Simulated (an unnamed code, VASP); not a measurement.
One calculation of LiBH4, two programs

```
Li B H
1.0
     3.91663    0.00000    0.00000
     1.95831    3.39190    0.00000
     1.95831    1.13063    3.19791
Li B H
1 1 4
Direct
  0.00000 0.00000 0.00000
  0.50000 0.50000 0.50000
  0.37309 0.37309 0.37309
  0.88074 0.37309 0.37309
  0.37309 0.37309 0.88074
  0.37309 0.88074 0.37309
```

Alike in both runs: functional LDA; k mesh 5 × 5 × 5; no spin polarisation.

The unnamed code relaxed the structure, and its values are those at the end. VASP's run is a single point on that final structure, the one shown.

|  | VASP | unnamed code |
| --- | --- | --- |
| version | VASP 6.6.1 | unnamed code |
| potentials or method | VASP PAW LDA potentials, release 64 (Li_sv, B, H), cutoff 520 eV | plane waves, PAW |
| occupations | gaussian, width 0.01 eV | fixed |
| valence electrons in the cell | 10 | 10 |

```tsv
	VASP	unnamed code	unnamed code less VASP
rms of the force components (eV/Å)	0.009	0.000	-0.0093
```

LDA's correlation is that of Perdew and Zunger in VASP and of Perdew and Wang (1992) in the unnamed code. The unnamed code's warnings: structure snapped to symmetry.

Noted on VASP's run: the cutoff is short for stress, so the pressure is rough.
